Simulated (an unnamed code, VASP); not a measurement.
**BiTeBr: VASP beside the unnamed code**

Aim: how closely do two programs agree when they are given the same cell, functional and k mesh?

Calculated with the unnamed code; plane waves, with VASP 6.6.1 beside it; band structure at HSE06 and band structure at PBE0.

## 1. The starting structure

The structure is trigonal, space group P3m1 (No. 156). The conventional cell has a = 4.310 Å, b = 4.310 Å, c = 6.808 Å, α = 90.00°, β = 90.00°, γ = 120.00°. Nearest to Bi lie 3 Te at 3.02 Å and 3 Br at 3.07 Å. Nearest to Te lie 3 Bi at 3.02 Å. Br has 3 Bi at 3.07 Å nearest. Farther neighbours and most contacts between anions are not listed.

Coordinates:

```cif
data_structure
_symmetry_space_group_name_H-M 'P 1'
_symmetry_Int_Tables_number 1
_cell_length_a 4.3096
_cell_length_b 4.3096
_cell_length_c 6.8078
_cell_angle_alpha 90.000
_cell_angle_beta 90.000
_cell_angle_gamma 120.000
_cell_volume 109.50
loop_
_atom_site_label
_atom_site_type_symbol
_atom_site_fract_x
_atom_site_fract_y
_atom_site_fract_z
_atom_site_occupancy
Bi1 Bi 0.00000 0.00000 0.00437 1
Te2 Te 0.33333 0.66667 0.25636 1
Br3 Br 0.66667 0.33333 0.73927 1
```

## 2. VASP: band structure, HSE06

The same path points are solved in both programs, so levels can be compared one by one.

Lines of VASP's logs that name or quote its potential files are left out.

Contents of INCAR:

```
SYSTEM = BiTeBr
PREC = Accurate
ENCUT = 350
EDIFF = 1E-06
NELM = 100
ISMEAR = 0
SIGMA = 0.03
LREAL = .FALSE.
ALGO = Normal
LHFCALC = .TRUE.
AEXX = 0.25
GGA = PE
HFSCREEN = 0.2
LASPH = .TRUE.
NBANDS = 20
PRECFOCK = Fast
LORBIT = 11
LWAVE = .FALSE.
LCHARG = .FALSE.
KPAR = 4
```

Contents of POSCAR:

```
BiTeBr
1.0
    4.3096251506      0.0000000000      0.0000000000
   -2.1548125753      3.7322448612      0.0000000000
    0.0000000000      0.0000000000      6.8077732200
Bi Te Br
1 1 1
Direct
    0.0000000000      0.0000000000      0.0043667971
    0.3333333333      0.6666666667      0.2563603886
    0.6666666667      0.3333333333      0.7392728142
```

Contents of KPOINTS:

```
Automatic mesh
0
Gamma
4 4 2
0 0 0
```

Contents of KPOINTS_OPT:

```
Line mode
10
Line-mode
Reciprocal
  0.00000000   0.00000000   0.00000000 GAMMA
  0.50000000   0.00000000   0.00000000 M

  0.50000000   0.00000000   0.00000000 M
  0.33333333   0.33333333   0.00000000 K

  0.33333333   0.33333333   0.00000000 K
  0.00000000   0.00000000   0.00000000 GAMMA

  0.00000000   0.00000000   0.00000000 GAMMA
  0.00000000   0.00000000   0.50000000 A

  0.00000000   0.00000000   0.50000000 A
  0.50000000   0.00000000   0.50000000 L

  0.50000000   0.00000000   0.50000000 L
  0.33333333   0.33333333   0.50000000 H

  0.33333333   0.33333333   0.50000000 H
  0.00000000   0.00000000   0.50000000 A

  0.50000000   0.00000000   0.50000000 L
  0.50000000   0.00000000   0.00000000 M

  0.33333333   0.33333333   0.00000000 K
  0.33333333   0.33333333   0.50000000 H
```

PAW data sets: Bi_d, Te and Br (PBE family, release 64).

Launch:

```console
> mpirun -np 4 vasp_std
```

Numbers of over 12 decimals in the logs are rounded to 6 here.

What it wrote:

```text
[banner, memory and clock lines left out]
running    4 mpi-ranks, on    1 nodes
 distrk:  each k-point on    1 cores,    4 groups
 distr:  one band on    1 cores,    1 groups

 POSCAR found type information on POSCAR BiTeBr
 POSCAR found :  3 types and       3 ions
 LDA part: xc-table for (Slater+PW92), standard interpolation
 found WAVECAR, reading the header
 POSCAR, INCAR and KPOINTS ok, starting setup
 FFT: planning ... GRIDC
 FFT: planning ... GRID_SOFT
 FFT: planning ... GRID
 reading WAVECAR
 the WAVECAR file was read successfully
 initial charge from wavefunction
 entering main loop
       N       E                     dE             d eps       ncg     rms          rms(c)
DAV:   1    -0.124317648485E+02   -0.12432E+02   -0.22138E+00   360   0.137E+01    0.105E+01
DAV:   2    -0.124460761613E+02   -0.14311E-01   -0.11416E-01   396   0.207E+00    0.701E+00
DAV:   3    -0.124405805785E+02    0.54956E-02   -0.15985E-02   452   0.898E-01    0.445E+00
DAV:   4    -0.124402031246E+02    0.37745E-03   -0.43540E-03   368   0.440E-01    0.273E+00
DAV:   5    -0.124400880959E+02    0.11503E-03   -0.42279E-04   416   0.189E-01    0.163E+00
DAV:   6    -0.124400184582E+02    0.69638E-04   -0.82790E-05   380   0.892E-02    0.976E-01
DAV:   7    -0.124400074307E+02    0.11028E-04   -0.34814E-05   360   0.442E-02    0.588E-01
DAV:   8    -0.124400079679E+02   -0.53723E-06   -0.59234E-06   368   0.184E-02
   1 F= -.12440008E+02 E0= -.12440008E+02  d E =-.141847E-16
 Start KPOINTS_OPT (optional k-point list driver)
k-point batch [1-8\90]
       N       E                     dE             ncg
DAV:   1    -0.188599532237E+03   -0.20640E+04      344
DAV:   2    -0.194245773822E+04   -0.17539E+04      368
DAV:   3    -0.214385522450E+04   -0.20140E+03      372
DAV:   4    -0.215359596689E+04   -0.97407E+01      384
DAV:   5    -0.215384680842E+04   -0.25084E+00      444
DAV:   6    -0.215385321338E+04   -0.64050E-02      440
DAV:   7    -0.215385343792E+04   -0.22453E-03      460
DAV:   8    -0.215385344101E+04   -0.30974E-05      276
DAV:   9    -0.215385344107E+04   -0.55419E-07      232
[...]
k-point batch [89-90\90]
       N       E                     dE             ncg
DAV:   1     0.420957005901E+04   -0.15715E+04       80
DAV:   2     0.377196949667E+04   -0.43760E+03       88
DAV:   3     0.372361706426E+04   -0.48352E+02      100
DAV:   4     0.372162599392E+04   -0.19911E+01      104
DAV:   5     0.372159286600E+04   -0.33128E-01      104
DAV:   6     0.372159161594E+04   -0.12501E-02      124
DAV:   7     0.372159159721E+04   -0.18732E-04      104
DAV:   8     0.372159159710E+04   -0.11006E-06       76
```

From OUTCAR (step 2):

```text
ion  position               nearest neighbor table
   1  0.000  0.000  0.004-   2 3.02   2 3.02   2 3.02   3 3.07   3 3.07   3 3.07
   2  0.333  0.667  0.256-   1 3.02   1 3.02   1 3.02
   3  0.667  0.333  0.739-   1 3.07   1 3.07   1 3.07

  LATTYP: Found a hexagonal cell.
 ALAT       =     4.3096251506
 C/A-ratio  =     1.5796671363

 Subroutine GETGRP returns: Found  6 space group operations
 (whereof  6 operations were pure point group operations)

The static configuration has the point symmetry C_3v.

 Found      8 irreducible k-points:

   k-points           NKPTS =      8   k-points in BZ     NKDIM =     32   number of bands    NBANDS=     20

   dimension x,y,z NGX =    28 NGY =   28 NGZ =   42
   dimension x,y,z NGXF=    56 NGYF=   56 NGZF=   84

   ENCUT  =  350.0 eV  25.72 Ry    5.07 a.u.   6.57  6.57 10.38*2*pi/ulx,y,z

   NELECT =      28.0000    total number of electrons

 k-points in reciprocal lattice and weights: Automatic mesh
   0.00000000  0.00000000  0.00000000       0.031
   0.25000000 -0.00000000  0.00000000       0.188
   0.50000000 -0.00000000  0.00000000       0.094
   0.25000000  0.25000000  0.00000000       0.188
   0.00000000  0.00000000  0.50000000       0.031
   0.25000000 -0.00000000  0.50000000       0.188
   0.50000000 -0.00000000  0.50000000       0.094
   0.25000000  0.25000000  0.50000000       0.188

  exchange ACFDT corr.  =         0.00000000  see jH, gK, PRB 81, 115126

 average (electrostatic) potential at core
       1-101.7764       2 -86.6673       3 -58.2534

 E-fermi :   2.7312

 k-point     1 :       0.0000    0.0000    0.0000
  band No.  band energies     occupation
    ...
     10       0.3758      2.00000
     11       0.4542      2.00000
     12       1.9248      2.00000
     13       1.9740      2.00000
     14       1.9740      2.00000
     15       4.7513      0.00000
     16       5.6875      0.00000
     17       5.6875      0.00000
     18       9.6843      0.00000
     19      10.8644      0.00000
    ...

 k-point     2 :       0.2500   -0.0000    0.0000
  band No.  band energies     occupation
    ...
     10      -0.3369      2.00000
     11      -0.1473      2.00000
     12       1.3644      2.00000
     13       1.7061      2.00000
     14       2.2599      2.00000
     15       5.1222      0.00000
     16       6.2633      0.00000
     17       6.6159      0.00000
     18       9.0393      0.00000
     19      10.5435      0.00000
    ...

 k-point     3 :       0.5000   -0.0000    0.0000
  band No.  band energies     occupation
    ...
     10      -0.8107      2.00000
     11      -0.5775      2.00000
     12       0.5515      2.00000
     13       1.4912      2.00000
     14       1.8915      2.00000
     15       5.2921      0.00000
     16       6.4851      0.00000
     17       7.5165      0.00000
     18       8.2482      0.00000
     19      11.7739      0.00000
    ...

  energy-cutoff  :      350.00
  volume of cell :      109.50
      direct lattice vectors                 reciprocal lattice vectors
     4.309625151  0.000000000  0.000000000     0.232038742  0.133967630  0.000000000
    -2.154812575  3.732244861  0.000000000     0.000000000  0.267935261  0.000000000
     0.000000000  0.000000000  6.807773220     0.000000000  0.000000000  0.146890910

 POSITION                                       TOTAL-FORCE (eV/Angst)
 -----------------------------------------------------------------------------------
      0.00000      0.00000      0.02973        -0.000000      0.000000      0.220386
     -0.00000      2.48816      1.74524        -0.000000     -0.000000     -0.087174
      2.15481      1.24408      5.03280         0.000000     -0.000000     -0.133212
 -----------------------------------------------------------------------------------
    total drift:                                0.000002     -0.000001      0.000034

  FREE ENERGIE OF THE ION-ELECTRON SYSTEM (eV)
  ---------------------------------------------------
  free  energy   TOTEN  =       -12.4400079679 eV

  energy  without entropy=      -12.4400079679  energy(sigma->0) =      -12.44000797

 total charge
# of ion       s       p       d       tot
------------------------------------------
    1        1.678   1.025   9.956  12.659
    2        1.355   2.081   0.022   3.458
    3        1.613   3.252   0.012   4.876
--------------------------------------------------
tot          4.646   6.358   9.989  20.994

[... 3 further parts left out ...]
```

(Part 1 of 3 ends here.)

[Lines on the potential files, build, host, timing and source positions are cut from VASP's logs without a mark.]

[Logs are printed without paths, hosts, clocks, repeated set-up lines and the standing remarks that a program may print on its own settings, such as how far it seeks lower states.]

[Hosts, paths, dates, database ids (printed as entryN), source tags and the programs' standing remarks are cut or masked in the printed files.]
